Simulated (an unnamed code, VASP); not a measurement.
# Cross-check of ZrO2 between VASP and the unnamed code

One calculation is typed for both programs; each brings its own data sets and cutoff. How far apart do they land?

Method: plane waves, with VASP 6.6.1 beside it; relaxation of cell and atoms at PBE with D3(BJ), in the unnamed code.

## (1) The starting structure

The structure is cubic, space group Fm-3m (No. 225). Conventional cell: a = 5.090 Å, b = 5.090 Å, c = 5.090 Å, α = 90.00°, β = 90.00°, γ = 90.00°. Nearest to Zr lie 8 O at 2.20 Å. Nearest to O lie 4 Zr at 2.20 Å. Farther neighbours and most contacts between anions are not listed.

## (2) VASP: relaxation of cell and atoms, PBE with D3(BJ)

The relaxed volume is the usual yardstick between codes: its relative difference is about their pressure difference at one cell divided by the bulk modulus.

Lines of VASP's logs that name or quote its potential files are left out.

INCAR reads:

```
SYSTEM = ZrO2
PREC = Accurate
ENCUT = 560
EDIFF = 1E-06
NELM = 100
ISMEAR = -1
SIGMA = 0.05
LREAL = .FALSE.
ALGO = Normal
GGA = PE
IVDW = 12
NBANDS = 18
LORBIT = 11
LWAVE = .FALSE.
LCHARG = .FALSE.
KPAR = 2
IBRION = 2
NSW = 60
ISIF = 3
EDIFFG = -0.01
```

POSCAR reads:

```
ZrO2
1.0
    0.0000000000      2.5450000000      2.5450000000
    2.5450000000      0.0000000000      2.5450000000
    2.5450000000      2.5450000000      0.0000000000
Zr O
1 2
Direct
    0.0000000000      0.0000000000      0.0000000000
    0.2500000000      0.2500000000      0.2500000000
    0.7500000000      0.7500000000      0.7500000000
```

KPOINTS reads:

```
Automatic mesh
0
Gamma
8 8 8
0 0 0
```

PAW data sets: Zr_sv and O (PBE family, release 64).

Launch:

```console
$ mpirun -np 2 vasp_std
```

Numbers of over 12 decimals in the logs are rounded to 6 here.

The program printed:

```text
[banner, memory and clock lines left out]
running    2 mpi-ranks, on    1 nodes
 distrk:  each k-point on    1 cores,    2 groups
 distr:  one band on    1 cores,    1 groups

 POSCAR found type information on POSCAR ZrO
 POSCAR found :  2 types and       3 ions
 LDA part: xc-table for (Slater+PW92), standard interpolation
 POSCAR, INCAR and KPOINTS ok, starting setup
 FFT: planning ... GRIDC
 FFT: planning ... GRID_SOFT
 FFT: planning ... GRID
 WAVECAR not read
 entering main loop
       N       E                     dE             d eps       ncg     rms          rms(c)
DAV:   1     0.193132304004E+03    0.19313E+03   -0.15033E+04  1044   0.144E+03
DAV:   2    -0.249687342571E+02   -0.21810E+03   -0.21220E+03  1280   0.370E+02
DAV:   3    -0.345593367828E+02   -0.95906E+01   -0.95515E+01  1402   0.742E+01
DAV:   4    -0.348984526549E+02   -0.33912E+00   -0.33889E+00  1460   0.106E+01
DAV:   5    -0.349034325933E+02   -0.49799E-02   -0.49798E-02  1304   0.132E+00    0.242E+01
DAV:   6    -0.286259337788E+02    0.62775E+01   -0.25662E+01  1100   0.418E+01    0.851E+00
DAV:   7    -0.285907652349E+02    0.35169E-01   -0.13232E+00  1404   0.830E+00    0.664E+00
DAV:   8    -0.285634437510E+02    0.27321E-01   -0.21033E-01  1100   0.451E+00    0.746E-01
DAV:   9    -0.285606297259E+02    0.28140E-02   -0.23087E-02  1300   0.110E+00    0.408E-01
DAV:  10    -0.285620368455E+02   -0.14071E-02   -0.49471E-03  1128   0.720E-01    0.215E-01
DAV:  11    -0.285620686945E+02   -0.31849E-04   -0.17385E-03  1070   0.390E-01    0.196E-01
DAV:  12    -0.285619645942E+02    0.10410E-03   -0.33963E-04  1142   0.170E-01    0.118E-02
DAV:  13    -0.285619658938E+02   -0.12996E-05   -0.11123E-05  1320   0.289E-02    0.972E-03
DAV:  14    -0.285619660424E+02   -0.14860E-06   -0.23404E-06   958   0.116E-02
   1 F= -.29362989E+02 E0= -.29362989E+02  d E =-.293630E+02
 curvature:   0.00 expect dE= 0.000E+00 dE for cont linesearch  0.000E+00
 trial: gam= 0.00000 g(F)=  0.745E-48 g(S)=  0.382E-04 ort = 0.000E+00 (trialstep = 0.100E+01)
 search vector abs. value=  0.382E-04
 reached required accuracy - stopping structural energy minimisation
```

Hardware: 2 MPI ranks of Intel Xeon 6975P-C (Granite Rapids), shared host.

Parts of OUTCAR (step 2):

```text
ion  position               nearest neighbor table
   1  0.000  0.000  0.000-   3 2.20   3 2.20   3 2.20   2 2.20   3 2.20   2 2.20   2 2.20   2 2.20

  LATTYP: Found a face centered cubic cell.
 ALAT       =     5.0900000000

 Subroutine GETGRP returns: Found 48 space group operations
 (whereof 48 operations were pure point group operations)

The static configuration has the point symmetry O_h .

 Found     29 irreducible k-points:

   k-points           NKPTS =     29   k-points in BZ     NKDIM =     29   number of bands    NBANDS=     18

   dimension x,y,z NGX =    28 NGY =   28 NGZ =   28
   dimension x,y,z NGXF=    56 NGYF=   56 NGZF=   56

   ENCUT  =  560.0 eV  41.16 Ry    6.42 a.u.   6.94  6.94  6.94*2*pi/ulx,y,z

   NELECT =      24.0000    total number of electrons

 k-points in reciprocal lattice and weights: Automatic mesh
   0.00000000  0.00000000  0.00000000       0.002
   0.12500000  0.00000000  0.00000000       0.016
   0.25000000  0.00000000  0.00000000       0.016
   0.37500000  0.00000000  0.00000000       0.016
   0.50000000  0.00000000  0.00000000       0.008
   0.12500000  0.12500000  0.00000000       0.012
   0.25000000  0.12500000  0.00000000       0.047
   0.37500000  0.12500000  0.00000000       0.047
   0.50000000  0.12500000  0.00000000       0.047
[...]
-0.37500000  0.50000000  0.12500000       0.023
  -0.25000000  0.50000000  0.25000000       0.012

 average (electrostatic) potential at core
       1 -75.8499       2 -66.5238       3 -66.5238

 E-fermi :   8.1958

 k-point     1 :       0.0000    0.0000    0.0000
  band No.  band energies     occupation
    ...
      8       1.9921      2.00000
      9       1.9921      2.00000
     10       6.6919      2.00000
     11       6.6919      2.00000
     12       6.6919      2.00000
     13      10.5748      0.00000
     14      10.5748      0.00000
     15      13.8027      0.00000
     16      16.5906      0.00000
     17      16.5906      0.00000
    ...

 k-point     2 :       0.1250    0.0000    0.0000
  band No.  band energies     occupation
    ...
      8       2.1424      2.00000
      9       2.4105      2.00000
     10       6.3242      2.00000
     11       6.4130      2.00000
     12       6.4130      2.00000
     13      10.8606      0.00000
     14      10.8606      0.00000
     15      14.2701      0.00000
     16      16.0763      0.00000
     17      16.3636      0.00000
    ...

 k-point     3 :       0.2500    0.0000    0.0000
  band No.  band energies     occupation
    ...
      8       2.5113      2.00000
      9       3.3972      2.00000
     10       5.5909      2.00000
     11       5.9236      2.00000
     12       5.9236      2.00000
     13      11.2715      0.00000
     14      11.2715      0.00000
     15      14.0461      0.00000
     16      15.9376      0.00000
     17      15.9376      0.00000
    ...

 Edisp (eV)   -0.80102

  Total      -0.02812    -0.02812    -0.02812     0.00000     0.00000    -0.00000
  in kB      -1.36664    -1.36664    -1.36664     0.00000     0.00000    -0.00000
  external pressure =       -1.37 kB  Pullay stress =        0.00 kB

  energy-cutoff  :      560.00
  volume of cell :       32.97
      direct lattice vectors                 reciprocal lattice vectors
     0.000000000  2.545000000  2.545000000    -0.196463654  0.196463654  0.196463654
     2.545000000  0.000000000  2.545000000     0.196463654 -0.196463654  0.196463654
     2.545000000  2.545000000  0.000000000     0.196463654  0.196463654 -0.196463654

 POSITION                                       TOTAL-FORCE (eV/Angst)
 -----------------------------------------------------------------------------------
      0.00000      0.00000      0.00000        -0.000000     -0.000000      0.000000
      1.27250      1.27250      1.27250        -0.000000     -0.000000     -0.000000
      3.81750      3.81750      3.81750         0.000000      0.000000      0.000000
 -----------------------------------------------------------------------------------
    total drift:                                0.000000      0.000000      0.000000

  FREE ENERGIE OF THE ION-ELECTRON SYSTEM (eV)
  ---------------------------------------------------
  free  energy   TOTEN  =       -29.3629894430 eV

  energy  without entropy=      -29.3629894430  energy(sigma->0) =      -29.36298944

 reached required accuracy - stopping structural energy minimisation

 total charge
# of ion       s       p       d       tot
------------------------------------------
    1        2.169   6.052   1.306   9.527
    2        1.562   3.539   0.000   5.101
    3        1.562   3.539   0.000   5.101
--------------------------------------------------
tot          5.292  13.131   1.306  19.729

[... 3 further parts left out ...]
```

## (3) the unnamed code: relaxation of cell and atoms, PBE with D3(BJ)

The unnamed code runs on its default PAW (the set named soft_2) files.

The same cell, functional, mesh and smearing now go to the unnamed code, which takes its cutoff from its data sets.

input.yaml reads:

```yaml
crystal:
  lattice:
    - [0.0, 2.545, 2.545]
    - [2.545, 0.0, 2.545]
    - [2.545, 2.545, 0.0]
  atoms:
    - { symbol: Zr, position: [0.0, 0.0, 0.0] }
    - { symbol: O, position: [0.25, 0.25, 0.25] }
    - { symbol: O, position: [0.75, 0.75, 0.75] }
hamiltonian:
  xc: pbe
  pseudopotentials: { kind: paw }
  dispersion: d3bj
kpoints:
  mp_grid: { grid: [8, 8, 8] }
scf:
  occupations: { method: fermi_dirac, width: 0.05 }
relax:
  f_tol: 0.01
  max_steps: 60
  cell: { stress_tol: 0.05 }
output:
  forces: true
  stress: true
```

Launch:

```console
$ dft run input.yaml --threads 4 --pin off --max-ram 9216MiB --backend cpu --events-out ev --progress --plain --runs-dir out
```

The program printed:

```text
Engine: dft, aarch64-unknown-linux-gnu
Pseudopotentials: kind: paw
Pseudopotential: Zr, paw, valence charge 12, recommended cutoff 420 eV (normal), Zr.paw
Pseudopotential: O, paw, valence charge 6, recommended cutoff 420 eV (normal), O.paw
Functional definition: PBE
  parameter kappa = 0.804
  parameter beta = 0.066725
  exchange = pbe_x(kappa = kappa, mu = beta*pi^2/3)
  correlation = pbe_c(beta = beta)
Crystal: 3 atoms, lattice volume = 32.968 Å³
Basis set: ecut = 420 eV, 645 PW (Γ), exchange–correlation on 50×50×50 points (8 copies of the dense FFT grid, shifted against one another)
Bands: 16, of which v1, the nominal top of the filled ones, is band 12 counted from 1 (11 counted from 0)
Symmetry: 48 space group operations
Space group: Fm-3m (ITA 225), of the structure as read, at distance tolerance 3.2e-5 Å
k-points: 29 of 512
Non-local potential: Zr, projectors of the file, l = 0: 3, l = 1: 2, l = 2: 2, l = 3: 2
Non-local potential: O, projectors of the file, l = 0: 2, l = 1: 2, l = 2: 1
PAW form: soft (Blöchl's): semilocal exchange-correlation on the pseudo side does not see the compensation charge
PAW one-centre angular grid: Zr, 590 points (default); XC on 64 Gauss nodes
PAW one-centre angular grid: O, 110 points (default); XC on 64 Gauss nodes
Initial density: superposition of atomic densities (neutral atoms: chi_scale 0, normalization atom), corrected by the library's trained network
Initial wavefunctions: pseudopotential atomic-orbital guess
Functional: x = pbe(κ = 0.804, μ = 0.219515), c = pbe(β = 0.066725)
SCF iter   1: F=—  HF=-5324.615902 eV  |F-HF|=—  |Δ(HF+E_count)|=         —  Δρ=2.22e-3  dr2=1.10e-3  ethr=1.77e-3  ⟨swp⟩=5.5  Hψ=2151  notcnv=0
preconditioner: auto → none  [insulator: Δε(μ)=3.392 eV  Ē_g=17.266 eV  σ=0.050 eV  W_gap=1.00  n_scr=14 (ndim 8)  ℏωp=30.3 eV  f_vac=0.022  D(μ)=0.00/eV (n_scr^D=0)  ε∞_Penn≈4.1]
SCF iter   2: F=—  HF=-5324.615765 eV  |F-HF|=—  |Δ(HF+E_count)|=   1.37e-4  Δρ=1.54e-3  dr2=6.12e-4  ethr=4.58e-6  ⟨swp⟩=2.0  Hψ=1081  notcnv=0
SCF iter   3: F=—  HF=-5324.615646 eV  |F-HF|=—  |Δ(HF+E_count)|=   1.19e-4  Δρ=5.86e-4  dr2=1.75e-5  ethr=2.55e-6  ⟨swp⟩=2.0  Hψ=636  notcnv=0
SCF iter   4: F=—  HF=-5324.615812 eV  |F-HF|=—  |Δ(HF+E_count)|=   1.66e-4  Δρ=1.63e-4  dr2=1.49e-6  ethr=7.31e-8  ⟨swp⟩=2.0  Hψ=741  notcnv=0
iter 5 did not close the SCF: its close was put off for the readings that it lacked (scf_convergence_deferred on its scf_iter line)
SCF iter   5: F=-5324.615819 eV  HF=-5324.615819 eV  |F-HF|=4.28e-8  |Δ(HF+E_count)|=   7.14e-6  Δρ=1.35e-5  dr2=1.86e-8  ethr=6.21e-9  ⟨swp⟩=2.0  Hψ=812  notcnv=0
SCF iter   6: F=-5324.615819 eV  HF=-5324.615819 eV  |F-HF|=7.69e-10  |Δ(HF+E_count)|=   5.12e-8  Δρ=2.43e-6  dr2=1.29e-9  ethr=7.75e-11  ⟨swp⟩=2.0  Hψ=1662  notcnv=0
SCF 1 converged in 6 iterations: F = -5324.615819 eV  dr2 = 1.29e-9
  greatest PAW one-centre occupation: 0.995 electrons in one spin orbital (limit 2), on the Zr atom at site 0 (counted from 0), in its partial waves of l = 0
relax step   1: F+E_penalty+E_count = -5324.61581914 eV  Δ(F+E_penalty+E_count) = +0.000e0 eV  max|allowed force component| = 3.469e-18 eV/Å  Δτ_max = 0.0000 Å  P = -0.349 GPa  Ω = 32.968 Å³  (6 SCF iters, dr2 threshold 1.00e-7 eV, accepted)
[...]
relax step   2: F+E_penalty+E_count = -5324.61610164 eV  Δ(F+E_penalty+E_count) = -2.825e-4 eV  max|allowed force component| = 9.059e-18 eV/Å  Δτ_max = 0.0000 Å  P = +0.066 GPa  Ω = 32.914 Å³  energy of the carried Pulay correction = +2.345e-4 eV  (4 SCF iters, dr2 threshold 3.00e-7 eV, accepted)
[...]
relax step   3: F+E_penalty+E_count = -5324.61606612 eV  Δ(F+E_penalty+E_count) = +3.552e-5 eV  max|allowed force component| = 6.168e-18 eV/Å  Δτ_max = 0.0000 Å  P = +0.000 GPa  Ω = 32.922 Å³  energy of the carried Pulay correction = +1.972e-4 eV  (3 SCF iters, dr2 threshold 1.09e-8 eV, accepted)
[...]
relax step   4: F+E_penalty+E_count = -5324.61582652 eV  Δ(F+E_penalty+E_count) = +2.396e-4 eV  max|allowed force component| = 7.324e-18 eV/Å  Δτ_max = 0.0000 Å  P = -0.010 GPa  Ω = 32.922 Å³  stress off target by 1.02e-2 GPa  SCF on the basis re-selected at this cell (its energy is not comparable with the rows above)  (5 SCF iters)
basis re-selected at this cell: Δ(F+E_penalty+E_count) = +2.396e-4 eV, ΔP = -0.010 GPa vs the last step (what re-selecting the basis moved, of the pressure what is left beyond the Pulay correction that the steps carried, after the strain that the cell walked since its last selection, with what the two solves' SCF thresholds leave and, on support functions, any second-order correction that the steps lacked; it is no m [...]
SCF converged after 5 iterations
Free energy (F): -5324.615827 eV
Harris-Foulkes:  -5324.615827 eV  (|F-HF|=9.09e-12)
Internal energy: -5324.615827 eV  (E = F + TS)
E sigma→0 (E₀):  -5324.615827 eV
Fermi energy:    13.876005 eV
--- Per-component energies (eV) ---
  E_band       = -60.295047
  E_kinetic    = 688.122776
  E_local      = -1138.954763  (includes V_loc(G=0)·N_el)
  E_nonlocal   = 171.155544
  E_hartree    = 376.232508
  E_xc         = -312.164752
  E_vxc        = -383.118928  (∫ρ·V_xc dr)
  E_paw        = -3268.862020  (= ΣΔE_a)
  E_vpaw       = -149.969723  (= ΣTr[D̂ρ^β])
  E_aug_tail   = 0.005025  (compensation charges beyond the density's cutoff)
  E_ewald      = -1839.347742
  E_disp       = -0.802401  (pairwise vdW)
  E_smearing   = -0.000000  (= −TS)
  E_closure    = 0.000000  (closes the sum)
  Σ components = -5324.615827   (vs F -5324.615827, Δ=0.00e0)
--- Forces (eV/Å), atoms counted from 1 ---
  atom   1  Zr    -0.00000000     0.00000000     0.00000000
  atom   2  O      0.00000000     0.00000000    -0.00000000
  atom   3  O      0.00000000    -0.00000000    -0.00000000
  max |Σ_I F_I| component: 8.10e-18 eV/Å
--- Stress (GPa, compression-positive) ---
       -0.010229      -0.000000      -0.000000
       -0.000000      -0.010229      -0.000000
       -0.000000       0.000000      -0.010229
  P = ⅓ Tr σ = -0.0102 GPa (-0.102 kbar)
--- Relaxed structure (3 steps of the walk, 3 accepted, 1 SCFs on fresh bases) ---
  F+E_penalty+E_count = -5324.61582652 eV   max|allowed force component| = 7.324e-18 eV/Å   (the final SCF, on the basis selected at the relaxed cell)
  cell:  # Å, volume = 32.9224 Å³
    - [0, 2.543825, 2.543825]
    - [2.543825, 0, 2.543825]
    - [2.543825, 2.543825, 0]
  atoms:
    - { symbol: Zr, position: [0, 0, 0] }
    - { symbol: O, position: [0.25, 0.25, 0.25] }
    - { symbol: O, position: [0.75, 0.75, 0.75] }
```

Wall time 0.98 s (4 threads of Arm Neoverse V2, shared host); peak memory 0.31 GiB; 2.9 s of CPU time.

## (4) Comparison

Known differences besides the potentials themselves: both relaxations stop at a tolerance, which leaves soft axes loose, and VASP keeps its plane-wave basis; the cutoff is 420 eV in the unnamed code and 560 eV in VASP; VASP leaves aspherical gradient terms in its spheres out (LASPH is not set), the unnamed code keeps them; the unnamed code adds a Pulay correction to the stress that steers its cell, VASP none. Total energies have different zeros and are not compared.

The two programs side by side:

```csv
quantity,unnamed code,VASP,difference
volume (Å³),32.92,32.97,-0.14 %
"edge a after relaxation, in the typed setting (Å)",3.598,3.599,-0.05 %
```

The walks stopped with -0.01 GPa left in the unnamed code and -0.14 GPa in VASP; each walk ends within a tolerance, so the volume difference is uncertain by about these residues over the bulk modulus, most in soft cells.

## (5) Outcome

* difference in volume (relaxation of cell and atoms, PBE with D3(BJ)): -0.14 %

What this shows: The difference in volume is -0.14 % (relaxation of cell and atoms, PBE with D3(BJ)), within the 1.2 % picked in this series as the mark of a large difference, as far as the stopping tolerances let one tell. How closely two codes agree says nothing of how well the functional describes the real material.

[Lines on the potential files, build, host, timing and source positions are cut from VASP's logs without a mark.]

[Logs are printed without paths, hosts, clocks, repeated set-up lines and the standing remarks that a program may print on its own settings, such as how far it seeks lower states.]

[Hosts, paths, dates, database ids (printed as entryN), source tags and the programs' standing remarks are cut or masked in the printed files.]
